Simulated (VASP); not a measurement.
## Dynamics of TiCo at finite temperature

Aim: follow TiCo in time and read averages from the run. The start is a computed cell from the Materials Project.

Method: LDA, spin-polarised from a ferromagnetic start; plane waves and PAW (Co, Ti), in VASP 6.6.1.

## 1. Set-up

It takes space group Pm-3m (No. 221, cubic). Conventional cell: a = 2.986 Å, b = 2.986 Å, c = 2.986 Å, α = 90.00°, β = 90.00°, γ = 90.00°. Nearest to Co lie 8 Ti at 2.59 Å. Nearest to Ti lie 8 Co at 2.59 Å. Farther neighbours are not listed.

Coordinates:

```cif
data_structure
_symmetry_space_group_name_H-M 'Pm-3m'
_symmetry_Int_Tables_number 221
_cell_length_a 2.9861
_cell_length_b 2.9861
_cell_length_c 2.9861
_cell_angle_alpha 90.000
_cell_angle_beta 90.000
_cell_angle_gamma 90.000
_cell_volume 26.63
loop_
_atom_site_label
_atom_site_type_symbol
_atom_site_symmetry_multiplicity
_atom_site_Wyckoff_symbol
_atom_site_fract_x
_atom_site_fract_y
_atom_site_fract_z
_atom_site_occupancy
Co1 Co 1 b 0.50000 0.50000 0.50000 1
Ti1 Ti 1 a 0.00000 0.00000 0.00000 1
```

## 2. Relax the host

First cell and atoms are relaxed at a raised cutoff, so that later runs start from this functional's own cell.

File INCAR:

```
SYSTEM = TiCo
PREC = Accurate
ENCUT = 350
EDIFF = 1E-06
NELM = 120
ISMEAR = 1
SIGMA = 0.15
LREAL = .FALSE.
ALGO = Normal
GGA = CA
NBANDS = 15
ISPIN = 2
MAGMOM = 2 1
LASPH = .TRUE.
LMAXMIX = 4
LORBIT = 11
LWAVE = .FALSE.
LCHARG = .FALSE.
KPAR = 4
IBRION = 2
NSW = 40
ISIF = 3
EDIFFG = -0.02
POTIM = 0.4
```

File POSCAR:

```
TiCo
1.0
    2.9861109900      0.0000000000      0.0000000000
    0.0000000000      2.9861109900      0.0000000000
    0.0000000000      0.0000000000      2.9861109900
Co Ti
1 1
Direct
    0.5000000000      0.5000000000      0.5000000000
    0.0000000000      0.0000000000      0.0000000000
```

File KPOINTS:

```
Automatic mesh
0
Gamma
11 11 11
0 0 0
```

The projector-augmented-wave data sets are Co and Ti (LDA family, release 64).

On the command line:

```console
$ mpirun -np 4 vasp_std
```

Then come: relax the host again, on a new basis; molecular dynamics.

What does the calculation give for the stage 1?

Over the second half of the last stage the temperature averages 299 K, against a target of 300 K at its end. The stage lasts 298 fs, and over its second half the mean square displacements average 0.032 Å² for Co and 0.012 Å² for Ti. In the last stage all atoms vibrate about fixed places. The run is short and the cell small, so averages carry sampling noise and a crystal can overheat past its melting point.

* stage 1 (csvr, 300 to 300 K): mean temperature over the second half 299 K

Pair distances beyond half the cell's width count periodic images.

Measured cost of the runs behind these results (VASP, LDA, spin-polarised, TiCo), all on 4 MPI ranks of Intel Xeon Platinum 8375C at 2.90GHz (Ice Lake), shared host:

| run | atoms | k-mesh | cutoff | runs | wall time |
| --- | --- | --- | --- | --- | --- |
| cell relaxation | 2 | 11×11×11 | 350 eV | 2 | 16 to 29 s each |
| dynamics of 150 steps | 32 | 2×2×2 | 230 eV | 1 | 1.7 h |

[Lines on the potential files, build, host, timing and source positions are cut from VASP's logs without a mark.]

[Logs are printed without paths, hosts, clocks, repeated set-up lines and the standing remarks that a program may print on its own settings, such as how far it seeks lower states.]

[Hosts, paths, dates, database ids (printed as entryN), source tags and the programs' standing remarks are cut or masked in the printed files.]

[Runs that stopped without an error message from VASP are left out.]
